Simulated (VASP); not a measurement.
# BePd (P4/mmm) in VASP: a series of runs, part 2 of 2

VASP 6.6.1.

### Step 6. Single point, PBEsol

INCAR reads:

```
SYSTEM = BePd
PREC     = Accurate       ! precision mode
ENCUT    = 520            ! plane-wave cutoff, eV
EDIFF    = 1E-6           ! SCF threshold, eV
ISMEAR   = 0              ! smearing method
SIGMA    = 0.15           ! smearing width, eV
LREAL    = .FALSE.        ! projectors in reciprocal space
LASPH    = .TRUE.         ! aspherical terms in the spheres
NELM     = 100            ! most SCF steps
ALGO     = Fast           ! electronic algorithm
ISIF     = 2              ! what is computed and relaxed
LWAVE    = .FALSE.        ! write WAVECAR
LCHARG   = .FALSE.        ! write CHGCAR
GGA      = PS             ! functional
NBANDS   = 13             ! bands
```

KPOINTS reads:

```
regular mesh
0
G
  18 18 18
  0 0 0
```

POSCAR reads:

```
BePd
1.0
    3.2473712889      0.0000000000      0.0000000000
    0.0000000000      3.2473712889      0.0000000000
    0.0000000000      0.0000000000      2.1107913378
Be Pd
1 1
Direct
    0.0000000000      0.0000000000      0.0000000000
    0.5000000000      0.5000000000      0.5000000000
```

Potentials or basis: VASP PAW PBE potentials, release 64 (Be, Pd).

Launch:

```
$ cat potpaw_PBE.64/Be/POTCAR potpaw_PBE.64/Pd/POTCAR > POTCAR
$ mpirun -np 1 vasp_std > vasp.out
```

It took 42 s on 1 thread of Intel Xeon Platinum 8559C (Emerald Rapids), shared host; peak memory 0.27 GiB.

The run converged. Its results:

```yaml
Free_energy: -8.3994 eV
Pressure: 44.6 GPa
Band_gap_on_the_k_mesh: zero (bands 6 and 7 overlap by 4.54 eV)
```

Stress tensor (GPa, compression positive):
```
-13.94   0.00   0.00
  0.00 -13.94   0.00
  0.00   0.00 161.72
```

Levels at points of the mesh, in eV from the Fermi level:
| k point | band 2 | band 3 | band 4 | band 5 | band 6 | band 7 | band 8 | band 9 | band 10 | band 11 |
| --- | --- | --- | --- | --- | --- | --- | --- | --- | --- | --- |
| (0.00, 0.00, 0.00) | -8.09 | -5.44 | -3.60 | -0.12 | -0.12 | 1.61 | 1.61 | 9.43 | 11.51 | 16.53 |
| (0.50, 0.00, 0.00) | -6.90 | -5.98 | -5.05 | -2.05 | -0.31 | -0.10 | 7.05 | 8.35 | 9.27 | 14.26 |
| (0.50, 0.50, 0.00) | -7.26 | -3.39 | -3.39 | -2.64 | -0.26 | -0.26 | 1.39 | 2.85 | 17.66 | 18.12 |
| (0.00, 0.00, 0.50) | -6.40 | -5.02 | -3.26 | -2.28 | -0.55 | 3.66 | 9.75 | 9.75 | 11.38 | 12.89 |
| (0.50, 0.00, 0.50) | -6.18 | -3.07 | -2.81 | -1.64 | -0.34 | 1.40 | 7.12 | 7.96 | 10.16 | 14.02 |
| (0.50, 0.50, 0.50) | -7.41 | -4.82 | -1.63 | 0.66 | 3.11 | 6.08 | 6.66 | 6.66 | 7.58 | 7.58 |

Caveat: the stress differs along the axes, from -14 to 162 GPa; the PAW data sets were made with another functional, which shifts forces and pressure a little.

### Step 7. Single point, PBEsol

Edit INCAR of step 6 so:

```diff
@@ -8,3 +8,3 @@
 LASPH    = .TRUE.         ! aspherical terms in the spheres
-NELM     = 100            ! most SCF steps
+NELM     = 80             ! most SCF steps
 ALGO     = Fast           ! electronic algorithm
```

KPOINTS is that of step 6.

POSCAR reads:

```
BePd
1.0
    2.4573818473      0.0000000000      0.0000000000
    0.0000000000      2.4573818473      0.0000000000
    0.0000000000      0.0000000000      3.6860727710
Be Pd
1 1
Direct
    0.0000000000      0.0000000000      0.0000000000
    0.5000000000      0.5000000000      0.5000000000
```

Potentials or basis: VASP PAW PBE potentials, release 64 (Be, Pd).

Launch:

```
$ cat potpaw_PBE.64/Be/POTCAR potpaw_PBE.64/Pd/POTCAR > POTCAR
$ mpirun -np 1 vasp_std > vasp.out
```

OUTCAR:

```text
SYSTEM = BePd
   PREC = Accurate
   ENCUT = 520
   EDIFF = 1E-6
   ISMEAR = 0
   LREAL = .FALSE.
   LASPH = .TRUE.
   NELM = 80
   ISIF = 2
   GGA = PS

 ion  position               nearest neighbor table
   1  0.000  0.000  0.000-   2 2.53   2 2.53   2 2.53   2 2.53   2 2.53   2 2.53   2 2.53   2 2.53

   2  0.500  0.500  0.500-   1 2.53   1 2.53   1 2.53   1 2.53   1 2.53   1 2.53   1 2.53   1 2.53

  LATTYP: Found a simple tetragonal cell.
 ALAT       =     2.4573818473
 C/A-ratio  =     1.5000000000

  Lattice vectors:

[... 573 lines left out ...]

  FORCE on cell =-STRESS in cart. coord.  units (eV):
  Direction    XX          YY          ZZ          XY          YZ          ZX
  --------------------------------------------------------------------------------------
  -------------------------------------------------------------------------------------
  Total        4.4933633      4.4933633     -3.0689295      0.0000000     -0.0000000      0.0000000
  in kB      323.4245065    323.4245065   -220.8962253      0.0000000     -0.0000000      0.0000000
  external PRESSURE =     141.9842625 kB  Pullay stress =       0.0000000 kB

 VOLUME and BASIS-vectors are now :
 -----------------------------------------------------------------------------
  energy-cutoff  :      520.00
  volume of cell :       22.26
      direct lattice vectors                 reciprocal lattice vectors
     2.457381847  0.000000000  0.000000000     0.406937164  0.000000000  0.000000000
     0.000000000  2.457381847  0.000000000     0.000000000  0.406937164  0.000000000
     0.000000000  0.000000000  3.686072771     0.000000000  0.000000000  0.271291443

 POSITION                                       TOTAL-FORCE (eV/Angst)
 -----------------------------------------------------------------------------------
      0.00000      0.00000      0.00000         0.000000      0.000000      0.000000
      1.22869      1.22869      1.84304         0.000000      0.000000      0.000000
 -----------------------------------------------------------------------------------
    total drift:                                0.000000     -0.000000     -0.000000

  FREE ENERGIE OF THE ION-ELECTRON SYSTEM (eV)
  ---------------------------------------------------
  free  energy   TOTEN  =       -10.3618791174 eV

  energy  without entropy=      -10.3535027758  energy(sigma->0) =      -10.35769095
```

Run time: 53 s. Hardware: 1 thread of Intel Xeon Platinum 8559C (Emerald Rapids), shared host; peak memory 0.27 GiB.

What came out:

```
Free energy            : -10.3619 eV
Pressure               : 14.2 GPa
Band gap on the k mesh : zero (bands 6 and 7 overlap by 6.30 eV)
```

Caveat: the stress differs along the axes, from -22 to 32 GPa; the PAW data sets were made with another functional, which shifts forces and pressure a little.

### Step 8. Overview

| cell | further INCAR settings | gap on the mesh (eV) | pressure (GPa) |
| --- | --- | --- | --- |
| a = 2.647, b = 2.647, c = 3.177 Å, 2 atoms | ALGO = Fast; EDIFF = 1e-06; NBANDS = 13 | none | 0.9 |
| a = 3.056, b = 3.056, c = 2.384 Å, 2 atoms | ALGO = Fast; EDIFF = 1e-06; NBANDS = 13 | none | 11.2 |
| a = 2.577, b = 2.577, c = 3.351 Å, 2 atoms | ALGO = Fast; EDIFF = 1e-07; NBANDS = 13 | none | 4.4 |
| a = 2.725, b = 2.725, c = 2.998 Å, 2 atoms | ALGO = Fast; EDIFF = 1e-07; NBANDS = 13 | none | -1.8 |
| a = 3.247, b = 3.247, c = 2.111 Å, 2 atoms | ALGO = Fast; EDIFF = 1e-06; NBANDS = 13 | none | 44.6 |
| a = 2.457, b = 2.457, c = 3.686 Å, 2 atoms | ALGO = Fast; EDIFF = 1e-06; NBANDS = 13 | none | 14.2 |

Alike in all rows: task single point; level PBEsol; potentials or basis VASP PAW PBE potentials, release 64 (Be, Pd); no spin polarisation; k mesh 18 × 18 × 18; cutoff (eV) 520; smearing gaussian 0.15 eV.

Caveats: the PAW data sets were made with another functional, which shifts forces and pressure a little; the stress differs along the axes, from -11 to 7 GPa (at least some runs); the stress differs along the axes, from -15 to 63 GPa (at least some runs); the stress differs along the axes, from -15 to 14 GPa (at least some runs); the stress differs along the axes, from -6 to 0 GPa (at least some runs); the stress differs along the axes, from -14 to 162 GPa (at least some runs); the stress differs along the axes, from -22 to 32 GPa (at least some runs).

Total energies depend on the potentials used, so only differences within one code and one set of settings carry meaning.
